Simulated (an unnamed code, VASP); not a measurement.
# Cross-check of SnS2 between VASP and the unnamed code

Aim: how closely do two programs agree when they are given the same cell, functional and k mesh? The cell is taken from a series of VASP runs on this material, whose earlier steps may have relaxed, scaled or displaced it; both programs get it as it stands.

Calculated with the unnamed code; plane waves, with VASP 6.6.1 beside it; relaxation of cell and atoms at PBEsol.

**1. Set-up**

The structure is trigonal, space group P-3m1 (No. 164). The conventional cell has a = 3.682 Å, b = 3.682 Å, c = 5.952 Å, α = 90.00°, β = 90.00°, γ = 120.00°. Sn has 6 S at 2.54 Å nearest. Nearest to S lie 3 Sn at 2.54 Å. Farther neighbours and most contacts between anions are not listed.

**2. The unnamed code: relaxation of cell and atoms, PBEsol**

The unnamed code runs on its default PAW (the set named soft_2) files.

The relaxed volume is the usual yardstick between codes: its relative difference is about their pressure difference at one cell divided by the bulk modulus.

input.yaml reads:

```yaml
crystal:
  lattice:
    - [3.6816973044, 0.0, 0.0]
    - [-1.8408486522, 3.1884433946, 0.0]
    - [0.0, 0.0, 5.9517542901]
  atoms:
    - { symbol: Sn, position: [0.0, 0.0, 0.0] }
    - { symbol: S, position: [0.6666666667, 0.3333333333, 0.76534653] }
    - { symbol: S, position: [0.3333333333, 0.6666666667, 0.23465347] }
hamiltonian:
  xc: pbesol
  pseudopotentials: { kind: paw }
kpoints:
  mp_grid: { grid: [8, 8, 4] }
scf:
  occupations: { method: gaussian, width: 0.03 }
relax:
  f_tol: 0.01
  max_steps: 60
  cell: { stress_tol: 0.05 }
output:
  forces: true
  stress: true
```

The run is started by

```console
$ dft run input.yaml --threads 4 --pin off --max-ram 9216MiB --backend cpu --events-out ev --progress --plain --runs-dir out
```

Numbers of over 12 decimals in the logs are rounded to 6 here.

The program printed:

```text
Engine: dft, aarch64-unknown-linux-gnu
Pseudopotentials: kind: paw
Pseudopotential: Sn, paw, valence charge 14, recommended cutoff 420 eV (normal), Sn.paw
Pseudopotential: S, paw, valence charge 6, recommended cutoff 420 eV (normal), S.paw
Functional definition: PBEsol
  exchange = pbesol_x
  correlation = pbesol_c
Crystal: 3 atoms, lattice volume = 69.867 Å³
Basis set: ecut = 420 eV, 1387 PW (Γ), exchange–correlation on 50×50×80 points (8 copies of the dense FFT grid, shifted against one another)
Bands: 17, of which v1, the nominal top of the filled ones, is band 13 counted from 1 (12 counted from 0)
Symmetry: 12 space group operations
Space group: P-3m1 (ITA 164), of the structure as read, at distance tolerance 4.1e-5 Å
k-points: 35 of 256
Non-local potential: Sn, projectors of the file, l = 0: 2, l = 1: 2, l = 2: 2, l = 3: 2
Non-local potential: S, projectors of the file, l = 0: 2, l = 1: 2, l = 2: 2
PAW form: soft (Blöchl's): semilocal exchange-correlation on the pseudo side does not see the compensation charge
PAW frozen core: Sn, regenerated for the run's functional, and the local potential with it (the file was generated under x = pbe(κ = 0.804, μ = 0.219515), c = pbe(β = 0.066725))
PAW frozen core: S, regenerated for the run's functional, and the local potential with it (the file was generated under x = pbe(κ = 0.804, μ = 0.219515), c = pbe(β = 0.066725))
PAW one-centre angular grid: Sn, 590 points (default); XC on 64 Gauss nodes
PAW one-centre angular grid: S, 110 points (default); XC on 64 Gauss nodes
Initial density: superposition of atomic densities (neutral atoms: chi_scale 0, normalization atom), corrected by the library's trained network
Initial wavefunctions: pseudopotential atomic-orbital guess
Functional: x = pbesol(κ = 0.804, μ = 0.123457), c = pbesol(β = 0.046)
SCF iter   1: F=—  HF=-7720.788149 eV  |F-HF|=—  |Δ(HF+E_count)|=         —  Δρ=4.49e-3  dr2=2.08e-2  ethr=1.77e-3  ⟨swp⟩=6.4  Hψ=3572  notcnv=0
preconditioner: auto → Resta (q_TF=auto, 2.314 Å⁻¹)  ε∞=3.0  [insulator: Δε(μ)=1.359 eV  Ē_g=16.106 eV  σ=0.030 eV  W_gap=1.00  n_scr=22 (ndim 8)  ℏωp=22.7 eV  f_vac=0.042  D(μ)=0.00/eV (n_scr^D=0)  ε∞_Penn≈3.0]
SCF iter   2: F=—  HF=-7720.781285 eV  |F-HF|=—  |Δ(HF+E_count)|=   6.86e-3  Δρ=1.76e-3  dr2=2.44e-3  ethr=7.99e-5  ⟨swp⟩=2.9  Hψ=1243  notcnv=0
SCF iter   3: F=—  HF=-7720.780773 eV  |F-HF|=—  |Δ(HF+E_count)|=   5.12e-4  Δρ=4.55e-4  dr2=1.23e-4  ethr=9.37e-6  ⟨swp⟩=2.0  Hψ=1171  notcnv=0
SCF iter   4: F=—  HF=-7720.780797 eV  |F-HF|=—  |Δ(HF+E_count)|=   2.46e-5  Δρ=1.82e-4  dr2=2.34e-5  ethr=4.72e-7  ⟨swp⟩=2.1  Hψ=1055  notcnv=0
SCF iter   5: F=—  HF=-7720.780777 eV  |F-HF|=—  |Δ(HF+E_count)|=   2.03e-5  Δρ=3.21e-5  dr2=6.92e-7  ethr=9.01e-8  ⟨swp⟩=2.0  Hψ=788  notcnv=0
SCF iter   6: F=-7720.780778 eV  HF=-7720.780778 eV  |F-HF|=6.21e-8  |Δ(HF+E_count)|=   1.18e-6  Δρ=6.45e-6  dr2=4.08e-8  ethr=3.85e-10  ⟨swp⟩=5.1  Hψ=2372  notcnv=0
SCF 1 converged in 6 iterations: F = -7720.780778 eV  dr2 = 4.08e-8
  greatest PAW one-centre occupation: 0.994 electrons in one spin orbital (limit 2), on the Sn atom at site 0 (counted from 0), in its partial waves of l = 2
relax step   1: F+E_penalty+E_count = -7720.78077816 eV  Δ(F+E_penalty+E_count) = +0.000e0 eV  max|allowed force component| = 7.193e-1 eV/Å  Δτ_max = 0.0000 Å  P = +2.341 GPa  Ω = 69.867 Å³  (6 SCF iters, dr2 threshold 1.00e-7 eV, accepted)
[...]
relax step   2: F+E_penalty+E_count = -7720.68722697 eV  Δ(F+E_penalty+E_count) = +9.355e-2 eV  max|allowed force component| = 1.064e0 eV/Å  Δτ_max = 0.1939 Å  P = -1.493 GPa  Ω = 65.979 Å³  energy of the carried Pulay correction = +1.132e-3 eV  (6 SCF iters, dr2 threshold 3.00e-7 eV, rejected (line search))
[...]
relax step   3: F+E_penalty+E_count = -7720.83140316 eV  Δ(F+E_penalty+E_count) = -5.063e-2 eV  max|allowed force component| = 1.340e-2 eV/Å  Δτ_max = 0.0684 Å  P = -0.076 GPa  Ω = 69.244 Å³  energy of the carried Pulay correction = +1.770e-4 eV  (9 SCF iters, accepted)
[...]
relax step   4: F+E_penalty+E_count = -7720.83201711 eV  Δ(F+E_penalty+E_count) = -6.140e-4 eV  max|allowed force component| = 9.252e-3 eV/Å  Δτ_max = 0.0025 Å  P = -0.017 GPa  Ω = 69.325 Å³  energy of the carried Pulay correction = +1.541e-4 eV  (4 SCF iters, dr2 threshold 1.95e-7 eV, accepted)
[...]
relax step   5: F+E_penalty+E_count = -7720.83223219 eV  Δ(F+E_penalty+E_count) = -2.151e-4 eV  max|allowed force component| = 7.421e-3 eV/Å  Δτ_max = 0.0084 Å  P = +0.037 GPa  Ω = 69.650 Å³  energy of the carried Pulay correction = +6.136e-5 eV  (5 SCF iters, dr2 threshold 1.89e-8 eV, accepted)
[...]
relax step   6: F+E_penalty+E_count = -7720.83223214 eV  Δ(F+E_penalty+E_count) = +5.691e-8 eV  max|allowed force component| = 1.356e-3 eV/Å  Δτ_max = 0.0066 Å  P = +0.026 GPa  Ω = 69.948 Å³  energy of the carried Pulay correction = -2.301e-5 eV  (7 SCF iters, accepted)
[...]
relax step   7: F+E_penalty+E_count = -7720.83228174 eV  Δ(F+E_penalty+E_count) = -4.960e-5 eV  max|allowed force component| = 1.369e-3 eV/Å  Δτ_max = 0.0000 Å  P = +0.023 GPa  Ω = 69.948 Å³  stress off target by 3.04e-2 GPa  SCF on the basis re-selected at this cell (its energy is not comparable with the rows above)  (4 SCF iters)
basis re-selected at this cell: Δ(F+E_penalty+E_count) = -4.960e-5 eV, ΔP = -0.003 GPa vs the last step (what re-selecting the basis moved, of the pressure what is left beyond the Pulay correction that the steps carried, after the strain that the cell walked since its last selection, with what the two solves' SCF thresholds leave and, on support functions, any second-order correction that the steps lacked; it is no measure of the basis error at this ecutwfc). The dense FFT grid was sized anew with the basis: this SCF ran on 25×25×45 points, the steps before it on 25×25×40, so part of this shift can come from that change (see relax.cell in the input reference). [rest of the remark cut]
SCF converged after 4 iterations
Free energy (F): -7720.832282 eV
Harris-Foulkes:  -7720.832282 eV  (|F-HF|=7.28e-12)
Internal energy: -7720.832282 eV  (E = F + TS)
E sigma→0 (E₀):  -7720.832282 eV
Fermi energy:    6.679080 eV
--- Per-component energies (eV) ---
  E_band       = -130.287099
  E_kinetic    = 400.469853
  E_local      = -1678.671199  (includes V_loc(G=0)·N_el)
  E_nonlocal   = 29.116537
  E_hartree    = 881.147937
  E_xc         = -569.343836
  E_vxc        = -269.359822  (∫ρ·V_xc dr)
  E_paw        = -5239.554472  (= ΣΔE_a)
  E_vpaw       = -374.138376  (= ΣTr[D̂ρ^β])
  E_aug_tail   = 0.000003  (compensation charges beyond the density's cutoff)
  E_ewald      = -1544.405843
  E_core_change = 0.408738  (= ΣΔE_core)
  E_smearing   = -0.000000  (= −TS)
  E_closure    = 0.000000  (closes the sum)
  Σ components = -7720.832282   (vs F -7720.832282, Δ=0.00e0)
--- Forces (eV/Å), atoms counted from 1 ---
  atom   1  Sn     0.00000000    -0.00000000     0.00000000
  atom   2  S     -0.00000000     0.00000000     0.00136868
  atom   3  S      0.00000000    -0.00000000    -0.00136868
  max |Σ_I F_I| component: 6.16e-31 eV/Å
--- Stress (GPa, compression-positive) ---
        0.030371      -0.000000      -0.000000
        0.000000       0.030371      -0.000000
       -0.000000      -0.000000       0.009499
  P = ⅓ Tr σ = 0.0234 GPa (0.234 kbar)
--- Relaxed structure (6 steps of the walk, 5 accepted, 1 SCFs on fresh bases) ---
  F+E_penalty+E_count = -7720.83228174 eV   max|allowed force component| = 1.369e-3 eV/Å   (the final SCF, on the basis selected at the relaxed cell)
  cell:  # Å, volume = 69.9483 Å³
    - [3.650564, 0, 4.029161103682756e-18]
    - [-1.825282, 3.161481, -2.014580551841379e-18]
    - [6.513456947124864e-18, 0, 6.060752]
  atoms:
    - { symbol: Sn, position: [0, 0, -9.229700588274102e-19] }
    - { symbol: S, position: [0.666667, 0.333333, 0.756773] }
    - { symbol: S, position: [0.333333, 0.666667, 0.243227] }
```

Wall time 4.6 s (4 threads of Arm Neoverse V1, shared host); peak memory 0.39 GiB; 16 s of CPU time.

**3. VASP: relaxation of cell and atoms, PBEsol**

The same cell, functional, mesh and smearing now go to VASP, with its own data sets and cutoff.

Lines of VASP's logs that name or quote its potential files are left out.

INCAR reads:

```
SYSTEM = SnS2
PREC = Accurate
ENCUT = 450
EDIFF = 1E-06
NELM = 100
ISMEAR = 0
SIGMA = 0.03
LREAL = .FALSE.
ALGO = Normal
GGA = PS
NBANDS = 19
LORBIT = 11
LWAVE = .FALSE.
LCHARG = .FALSE.
KPAR = 4
IBRION = 2
NSW = 50
ISIF = 3
EDIFFG = -0.006
```

POSCAR reads:

```
SnS2
1.0
    3.6816973044      0.0000000000      0.0000000000
   -1.8408486522      3.1884433946      0.0000000000
    0.0000000000      0.0000000000      5.9517542901
Sn S
1 2
Direct
    0.0000000000      0.0000000000      0.0000000000
    0.6666666667      0.3333333333      0.7653465300
    0.3333333333      0.6666666667      0.2346534700
```

KPOINTS reads:

```
Automatic mesh
0
Gamma
8 8 4
0 0 0
```

Potentials, in the order of the species: Sn_d and S (PBE family, release 64).

The run is started by

```console
$ mpirun -np 4 vasp_std
```

The program printed:

```text
[banner, memory and clock lines left out]
running    4 mpi-ranks, on    1 nodes
 distrk:  each k-point on    1 cores,    4 groups
 distr:  one band on    1 cores,    1 groups

 POSCAR found type information on POSCAR SnS
 POSCAR found :  2 types and       3 ions
|                                                                             |
|               ----> ADVICE to this user running VASP <----                  |
|                                                                             |
|     You enforced a specific xc type in the INCAR file but a different       |
|     [... a line on the potential file left out ...]
|     I HOPE YOU KNOW WHAT YOU ARE DOING!                                     |
|                                                                             |

 LDA part: xc-table for (Slater+PW92), standard interpolation
 POSCAR, INCAR and KPOINTS ok, starting setup
 FFT: planning ... GRIDC
 FFT: planning ... GRID_SOFT
 FFT: planning ... GRID
 WAVECAR not read
 entering main loop
       N       E                     dE             d eps       ncg     rms          rms(c)
DAV:   1     0.193409486885E+03    0.19341E+03   -0.11683E+04  1372   0.145E+03
DAV:   2     0.702547896404E+01   -0.18638E+03   -0.17953E+03  1457   0.369E+02
DAV:   3    -0.139696776612E+02   -0.20995E+02   -0.20679E+02  1599   0.115E+02
DAV:   4    -0.146963419944E+02   -0.72666E+00   -0.72526E+00  1668   0.228E+01
DAV:   5    -0.147162673522E+02   -0.19925E-01   -0.19924E-01  1903   0.374E+00    0.881E+00
DAV:   6    -0.142606703944E+02    0.45560E+00   -0.85612E-01  2027   0.112E+01    0.609E+00
DAV:   7    -0.142203757966E+02    0.40295E-01   -0.30157E-01  1772   0.406E+00    0.158E+00
DAV:   8    -0.142162611941E+02    0.41146E-02   -0.33816E-02  1882   0.197E+00    0.619E-01
DAV:   9    -0.142163415918E+02   -0.80398E-04   -0.23083E-03  1577   0.380E-01    0.154E-01
DAV:  10    -0.142163444725E+02   -0.28808E-05   -0.27817E-04  1778   0.135E-01    0.693E-02
DAV:  11    -0.142163735576E+02   -0.29085E-04   -0.43554E-05  1486   0.442E-02    0.116E-02
DAV:  12    -0.142163758489E+02   -0.22912E-05   -0.25578E-06  1687   0.116E-02    0.111E-02
DAV:  13    -0.142163772398E+02   -0.13910E-05   -0.22991E-06  1243   0.109E-02    0.281E-03
DAV:  14    -0.142163772429E+02   -0.31214E-08   -0.13183E-07   939   0.269E-03
   1 F= -.14216377E+02 E0= -.14216377E+02  d E =-.142164E+02
[... from here on, the cycles between the ionic steps are left out ...]
   2 F= -.14242850E+02 E0= -.14242850E+02  d E =-.264727E-01
   3 F= -.14254890E+02 E0= -.14254890E+02  d E =-.385129E-01
  13 F= -.14268063E+02 E0= -.14268063E+02  d E =-.164121E-03
  14 F= -.14268088E+02 E0= -.14268088E+02  d E =-.252460E-04
  15 F= -.14268138E+02 E0= -.14268138E+02  d E =-.754077E-04
  16 F= -.14268126E+02 E0= -.14268126E+02  d E =-.632955E-04
  17 F= -.14268152E+02 E0= -.14268152E+02  d E =-.888078E-04
  18 F= -.14268172E+02 E0= -.14268172E+02  d E =-.197956E-04
  19 F= -.14268218E+02 E0= -.14268218E+02  d E =-.659539E-04
  20 F= -.14268266E+02 E0= -.14268266E+02  d E =-.114097E-03
  21 F= -.14268244E+02 E0= -.14268244E+02  d E =-.920811E-04
  22 F= -.14268267E+02 E0= -.14268267E+02  d E =-.230223E-04
  23 F= -.14268271E+02 E0= -.14268271E+02  d E =-.274498E-04
  24 F= -.14268295E+02 E0= -.14268295E+02  d E =-.509672E-04
 curvature:  -0.46 expect dE=-0.184E-04 dE for cont linesearch -0.545E-05
 ZBRENT: bracketing found
 ZBRENT: interpolating
 opt :   0.5657  next Energy=   -14.268272 (dE=-0.281E-04)
 bond charge predicted
       N       E                     dE             d eps       ncg     rms          rms(c)
DAV:   1    -0.142683211918E+02   -0.26684E-04   -0.57741E-04  1703   0.359E-01    0.293E-02
DAV:   2    -0.142683033997E+02    0.17792E-04   -0.44992E-05  1752   0.102E-01    0.136E-02
DAV:   3    -0.142682977752E+02    0.56245E-05   -0.15971E-05  1754   0.597E-02    0.316E-03
DAV:   4    -0.142682973240E+02    0.45113E-06   -0.99183E-07   698   0.932E-03
  25 F= -.14268297E+02 E0= -.14268297E+02  d E =-.534023E-04
 curvature:  -0.05 expect dE=-0.327E-06 dE for cont linesearch -0.434E-07
 trial: gam=-0.01010 g(F)=  0.261E-07 g(S)=  0.639E-05 ort = 0.931E-05 (trialstep = 0.390E+00)
 search vector abs. value=  0.624E-05
 reached required accuracy - stopping structural energy minimisation
```

From OUTCAR (step 3):

```text
ion  position               nearest neighbor table
   1  0.000  0.000  0.000-   2 2.54   3 2.54   3 2.54   2 2.54   2 2.54   3 2.54
   2  0.667  0.333  0.765-   1 2.54   1 2.54   1 2.54
   3  0.333  0.667  0.235-   1 2.54   1 2.54   1 2.54

  LATTYP: Found a hexagonal cell.
 ALAT       =     3.6816973044
 C/A-ratio  =     1.6165789303

 Subroutine GETGRP returns: Found 12 space group operations
 (whereof 12 operations were pure point group operations)

The static configuration has the point symmetry D_3d.

 Found     35 irreducible k-points:

   k-points           NKPTS =     35   k-points in BZ     NKDIM =     35   number of bands    NBANDS=     19

   dimension x,y,z NGX =    28 NGY =   28 NGZ =   42
   dimension x,y,z NGXF=    56 NGYF=   56 NGZF=   84

   ENCUT  =  450.0 eV  33.07 Ry    5.75 a.u.   6.37  6.37 10.29*2*pi/ulx,y,z

   NELECT =      26.0000    total number of electrons

 k-points in reciprocal lattice and weights: Automatic mesh
   0.00000000  0.00000000  0.00000000       0.004
   0.12500000  0.00000000  0.00000000       0.023
   0.25000000  0.00000000  0.00000000       0.023
   0.37500000  0.00000000  0.00000000       0.023
   0.50000000  0.00000000  0.00000000       0.012
   0.12500000  0.12500000  0.00000000       0.023
   0.25000000  0.12500000  0.00000000       0.047
   0.37500000  0.12500000  0.00000000       0.047
   0.25000000  0.25000000  0.00000000       0.023
[...]
0.25000000  0.25000000  0.50000000       0.023
   0.37500000  0.25000000  0.50000000       0.023

 average (electrostatic) potential at core
       1-101.9221       2 -86.1890       3 -86.1890

 E-fermi :   4.3732

 k-point     1 :       0.0000    0.0000    0.0000
  band No.  band energies     occupation
    ...
      9       3.6451      2.00000
     10       3.6451      2.00000
     11       3.9617      2.00000
     12       3.9617      2.00000
     13       4.1099      2.00000
     14       6.1474      0.00000
     15       7.8313      0.00000
     16       9.6171      0.00000
     17       9.6171      0.00000
     18      12.8809      0.00000
    ...

 k-point     2 :       0.1250    0.0000    0.0000
  band No.  band energies     occupation
    ...
      9       2.3692      2.00000
     10       3.1414      2.00000
     11       3.3001      2.00000
     12       4.1134      2.00000
     13       4.1365      2.00000
     14       6.9250      0.00000
     15       8.5265      0.00000
     16       9.3809      0.00000
     17       9.9443      0.00000
     18      12.5368      0.00000
    ...

 k-point     3 :       0.2500    0.0000    0.0000
  band No.  band energies     occupation
    ...
      9       0.8468      2.00000
     10       2.1247      2.00000
     11       2.4508      2.00000
     12       4.0026      2.00000
     13       4.1196      2.00000
     14       6.7895      0.00000
     15       8.8524      0.00000
     16      10.4173      0.00000
     17      10.4746      0.00000
     18      11.4035      0.00000
    ...

  Total        0.0095417      0.0095417     -0.0146768      0.0000000      0.0000000      0.0000000
  in kB        0.2183851      0.2183851     -0.3359138      0.0000000      0.0000000      0.0000000
  external PRESSURE =       0.0336188 kB  Pullay stress =       0.0000000 kB

  energy-cutoff  :      450.00
  volume of cell :       70.00
      direct lattice vectors                 reciprocal lattice vectors
     3.649086389 -0.000000000  0.000000000     0.274041196  0.158217759  0.000000000
    -1.824543194  3.160201513 -0.000000000     0.000000000  0.316435517  0.000000000
    -0.000000000 -0.000000000  6.070350032    -0.000000000  0.000000000  0.164735146

 POSITION                                       TOTAL-FORCE (eV/Angst)
 -----------------------------------------------------------------------------------
      0.00000      0.00000      0.00000        -0.000000      0.000000      0.000000
      1.82454      1.05340      4.59575         0.000000      0.000000     -0.000520
     -0.00000      2.10680      1.47460        -0.000000     -0.000000      0.000520
 -----------------------------------------------------------------------------------
    total drift:                               -0.000000     -0.000000     -0.000000

  FREE ENERGIE OF THE ION-ELECTRON SYSTEM (eV)
  ---------------------------------------------------
  free  energy   TOTEN  =       -14.2682973240 eV

  energy  without entropy=      -14.2682973240  energy(sigma->0) =      -14.26829732

 reached required accuracy - stopping structural energy minimisation

 total charge
# of ion       s       p       d       tot
------------------------------------------
    1        1.021   1.057  10.149  12.227
    2        1.360   2.314   0.000   3.674
    3        1.360   2.314   0.000   3.674
--------------------------------------------------
tot          3.741   5.685  10.149  19.575

[... 3 further parts left out ...]
```

CONTCAR:

```
SnS2
   1.00000000000000
     3.6490863886994815   -0.0000000000000001    0.0000000000000000
    -1.8245431943497408    3.1602015131641648   -0.0000000000000000
    -0.0000000000000000   -0.0000000000000000    6.0703500315449777
  Sn              S
     1     2
Direct
     0.0000000000000000    0.0000000000000000    0.0000000000000000
     0.6666666667000030    0.3333333332999970    0.7570811227979989
     0.3333333332999970    0.6666666667000030    0.2429188772020009
```

**4. Side by side**

Known differences besides the potentials themselves: both relaxations stop at a tolerance, which leaves soft axes loose, and VASP keeps its plane-wave basis; the cutoff is 420 eV in the unnamed code and 450 eV in VASP; the unnamed code makes its cores anew for this functional, VASP keeps those of its PBE data sets; VASP leaves aspherical gradient terms in its spheres out (LASPH is not set), the unnamed code keeps them; the unnamed code adds a Pulay correction to the stress that steers its cell, VASP none. Total energies have different zeros and are not compared.

Both answers:

```
                                         quantity  unnamed  VASP  difference
                                      volume (Å³)   69.95  70.00     -0.08 %
edge a after relaxation, in the typed setting (Å)   3.651  3.649     +0.04 %
edge c after relaxation, in the typed setting (Å)   6.061  6.070     -0.16 %
```

The walks stopped with 0.02 GPa left in the unnamed code and 0.00 GPa in VASP; each walk ends within a tolerance, so the volume difference is uncertain by about these residues over the bulk modulus, most in soft cells.

**5. Outcome**

```yaml
difference_in_edge_c_after_relaxation_in_the_typed_setting_relaxation_of_cell_and_atoms_pbesol: -0.16 %
```

**Reading.** The difference in edge c after relaxation, in the typed setting is -0.16 % (relaxation of cell and atoms, PBEsol), within the 1.2 % picked in this series as the mark of a large difference, as far as the stopping tolerances let one tell. Such differences can come from data sets, numerical settings and the points named under the comparisons, not from the functional's error against experiment.

[Lines on the potential files, build, host, timing and source positions are cut from VASP's logs without a mark.]

[Logs are printed without paths, hosts, clocks, repeated set-up lines and the standing remarks that a program may print on its own settings, such as how far it seeks lower states.]

[Hosts, paths, dates, database ids (printed as entryN), source tags and the programs' standing remarks are cut or masked in the printed files.]
